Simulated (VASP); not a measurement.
# YIn (P4/mmm) in VASP: single point with PBEsol

Aim: the single point of YIn with PBEsol.

Program: VASP 6.6.1. These are calculated values, not measurements. Logs are shortened: lines on timing, memory, paths and dates and some standing lists are left out, and cuts for length are marked.

### Step 1. The cell of the first run

The structure is tetragonal, space group P4/mmm (No. 123). Conventional cell: a = 3.740 Å, b = 3.740 Å, c = 3.764 Å, α = 90.00°, β = 90.00°, γ = 90.00°. Y (site symmetry 4/mmm) has 8 In at 3.25 Å and 6 Y at 3.74 to 3.76 Å within 4.3 Å. Within 4.3 Å of In (site symmetry 4/mmm) lie 8 Y at 3.25 Å and 6 In at 3.74 to 3.76 Å.

### Step 2. Single point, PBEsol

INCAR

```
SYSTEM = YIn
PREC = Accurate
ENCUT = 520
EDIFF = 1E-6
ISMEAR = 0
SIGMA = 0.15
LREAL = .False.
LASPH = .True.
NELM = 100
ALGO = Fast
ISIF = 2
LWAVE = .False.
LCHARG = .True.
GGA = PS
LELF = .True.
LVHAR = .True.
NBANDS = 19
```

KPOINTS

```
regular mesh
0
Gamma
  16 16 12
  0 0 0
```

POSCAR

```
YIn
1.0
    3.7396324236      0.0000000000      0.0000000000
    0.0000000000      3.7396324236      0.0000000000
    0.0000000000      0.0000000000      3.7642100880
Y In
1 1
Direct
    0.0000000000      0.0000000000      0.0000000000
    0.5000000000      0.5000000000      0.5000000000
```

Potentials or basis: VASP PAW PBE potentials, release 64 (Y_sv, In_d).

On the command line:

```
> cat potpaw_PBE.64/Y_sv/POTCAR potpaw_PBE.64/In_d/POTCAR > POTCAR
> mpirun -np 1 vasp_std > vasp.out
```

OUTCAR:

```text
SYSTEM = YIn
   PREC = Accurate
   ENCUT = 520
   EDIFF = 1E-6
   ISMEAR = 0
   LREAL = .False.
   LASPH = .True.
   NELM = 100
   ISIF = 2
   GGA = PS

 ion  position               nearest neighbor table
   1  0.000  0.000  0.000-   2 3.25   2 3.25   2 3.25   2 3.25   2 3.25   2 3.25   2 3.25   2 3.25

   2  0.500  0.500  0.500-   1 3.25   1 3.25   1 3.25   1 3.25   1 3.25   1 3.25   1 3.25   1 3.25

  LATTYP: Found a simple tetragonal cell.
 ALAT       =     3.7396324236
 C/A-ratio  =     1.0065722140

  Lattice vectors:

 A1 = (   3.7396324236,   0.0000000000,   0.0000000000)
 A2 = (   0.0000000000,   3.7396324236,   0.0000000000)
 A3 = (   0.0000000000,   0.0000000000,   3.7642100880)

Analysis of symmetry for initial positions (statically):
=====================================================================
 Subroutine PRICEL returns:
 Original cell was already a primitive cell.

 Routine SETGRP: Setting up the symmetry group for a
 simple tetragonal supercell.

 Subroutine GETGRP returns: Found 16 space group operations
 (whereof 16 operations were pure point group operations)
 out of a pool of 16 trial point group operations.

The static configuration has the point symmetry D_4h.

Analysis of symmetry for dynamics (positions and initial velocities):
=====================================================================
 Subroutine PRICEL returns:
 Original cell was already a primitive cell.

 Routine SETGRP: Setting up the symmetry group for a
 simple tetragonal supercell.

 Subroutine GETGRP returns: Found 16 space group operations
 (whereof 16 operations were pure point group operations)
 out of a pool of 16 trial point group operations.

The dynamic configuration has the point symmetry D_4h.

 Subroutine INISYM returns: Found 16 space group operations
 (whereof 16 operations are pure point group operations),
 and found     1 'primitive' translations

----------------------------------------------------------------------------------------

                                     Primitive cell

  volume of cell :      52.6419

  direct lattice vectors                    reciprocal lattice vectors
     3.739632424  0.000000000  0.000000000     0.267405960  0.000000000  0.000000000
     0.000000000  3.739632424  0.000000000     0.000000000  0.267405960  0.000000000
     0.000000000  0.000000000  3.764210088     0.000000000  0.000000000  0.265659986

  length of vectors
     3.739632424  3.739632424  3.764210088     0.267405960  0.267405960  0.265659986

[... 79 lines left out ...]
   NELM   =    100;   NELMIN=  2; NELMDL= -5     # of ELM steps
   EDIFF  = 0.1E-05   stopping-criterion for ELM
   LREAL  =      F    real-space projection
   EDIFFG = 0.1E-04   stopping-criterion for IOM
   NSW    =      0    number of steps for IOM
   IBRION =     -1    ionic relax: 0-MD 1-quasi-New 2-CG
   NFREE  =      0    steps in history (QN), initial steepest desc. (CG)
   ISIF   =      2    stress and relaxation
   ISYM   =      2    0-nonsym 1-usesym 2-fastsym
   POTIM  = 0.5000    time-step for ionic-motion
   TEBEG  =    0.0;   TEEND  =   0.0 temperature during run
   PSTRESS=    0.0 pullay stress
   NELECT =      24.0000    total number of electrons
   NUPDOWN=      -1.0000    fix difference up-down
   EMIN   =  10.00;   EMAX   =-10.00  energy-range for DOS
   EFERMI =   0.00;   METHOD = LEGACY
   ISMEAR =     0;   SIGMA  =   0.15  broadening in eV -4-tet -1-fermi 0-gaus
   EFERMI_NEDOS =   21; number of points for ismear=-14 and -15
   IALGO  =     68    algorithm
   IMIX   =      4    mixing-type and parameters
     AMIX     =   0.40;   BMIX     =  1.00
     AMIX_MAG =   1.60;   BMIX_MAG =  1.00
  volume/ion in A,a.u.               =      26.32       177.62
  Fermi-wavevector in a.u.,A,eV,Ry     =   1.259993  2.381041 21.600358  1.587582
  Thomas-Fermi vector in A             =   2.393525
   LORBIT       =      0    0 simple, 1 ext, 2 COOP (PROOUT), +10 PAW based schemes
   GGA     = PS    functional components
   LHFCALC =     F    Hartree Fock is set to
   AEXX    =    0.0000 exact exchange contribution
   IVDW    =     0    specifies the selected vdW correction
   LEPSILON=     F    determine dielectric tensor
   LRPA    =     F    only Hartree local field effects (RPA)
 non-spin polarized calculation
 RMM-DIIS sequential band-by-band and
 Gauss-broadening in eV      SIGMA  =   0.15
  energy-cutoff  :      520.00
  volume of cell :       52.64
 maximum number of plane-waves:      1436
 NGX is ok and might be reduce to    28
   NGX = 13   NGY = 13   NGZ = 13

 number of electron      24.0000005 magnetization

 Free energy of the ion-electron system (eV)
  ---------------------------------------------------
  ext. energy  EPLUGINS =         0.00000000
  ---------------------------------------------------
  free energy    TOTEN  =       -10.91290957 eV

  energy without entropy =      -10.90061403  energy(sigma->0) =      -10.90676180

 E-fermi :   5.9317     XC(G=0): -10.4262

 val. band max:        5.9004612271   @ k =   0.3750   0.1250   0.0000
 cond. band min:       5.9318721479   @ k =   0.4375   0.4375   0.0000
 fundamental gap:      0.0314109208
 Fermi energy:         5.9317029248

 k-point     1 :       0.0000    0.0000    0.0000
  band No.  band energies     occupation
      1     -36.9377      2.00000
      2     -16.8822      2.00000
      3     -16.8734      2.00000
      4     -16.8734      2.00000
      5      -8.4439      2.00000
      6      -8.4397      2.00000
[... 505 lines left out ...]
      6      -8.3846      2.00000
[... 11 lines left out ...]
     18      12.9669      0.00000
     19      13.2182      0.00000

 [... further k-points ...]

------------------------ aborting loop because EDIFF is reached ----------------------------------------

  FORCE on cell =-STRESS in cart. coord.  units (eV):
  Direction    XX          YY          ZZ          XY          YZ          ZX
  --------------------------------------------------------------------------------------
  -------------------------------------------------------------------------------------
  Total       -0.6713871     -0.6713871     -0.6741285      0.0000000     -0.0000000      0.0000000
  in kB      -20.4339302    -20.4339302    -20.5173650      0.0000000     -0.0000000      0.0000000
  external PRESSURE =     -20.4617418 kB  Pullay stress =       0.0000000 kB

 VOLUME and BASIS-vectors are now :
 -----------------------------------------------------------------------------
  energy-cutoff  :      520.00
  volume of cell :       52.64
      direct lattice vectors                 reciprocal lattice vectors
     3.739632424  0.000000000  0.000000000     0.267405960  0.000000000  0.000000000
     0.000000000  3.739632424  0.000000000     0.000000000  0.267405960  0.000000000
     0.000000000  0.000000000  3.764210088     0.000000000  0.000000000  0.265659986

 POSITION                                       TOTAL-FORCE (eV/Angst)
 -----------------------------------------------------------------------------------
      0.00000      0.00000      0.00000         0.000000      0.000000      0.000000
      1.86982      1.86982      1.88211         0.000000      0.000000      0.000000
 -----------------------------------------------------------------------------------
    total drift:                                0.000000      0.000000      0.000000

  FREE ENERGIE OF THE ION-ELECTRON SYSTEM (eV)
  ---------------------------------------------------
  free  energy   TOTEN  =       -10.9129095653 eV

  energy  without entropy=      -10.9006140322  energy(sigma->0) =      -10.90676180
```

Wall time 5.8 min (1 thread of Intel Xeon Platinum 8375C at 2.90GHz (Ice Lake), shared host); peak memory 0.46 GiB.

What came out:

| Property | Result |
| --- | --- |
| Free energy | -10.9129 eV |
| Pressure | -2.0 GPa |
| Band gap on the k mesh | zero (bands 12 and 13 overlap by 2.76 eV) |

Caveat: the PAW data sets were made with another functional, which shifts forces and pressure a little; spin-orbit coupling is left out, which moves the levels of the heavy elements.

The gap in the log of VASP goes by the Fermi energy; the results here count the filled bands.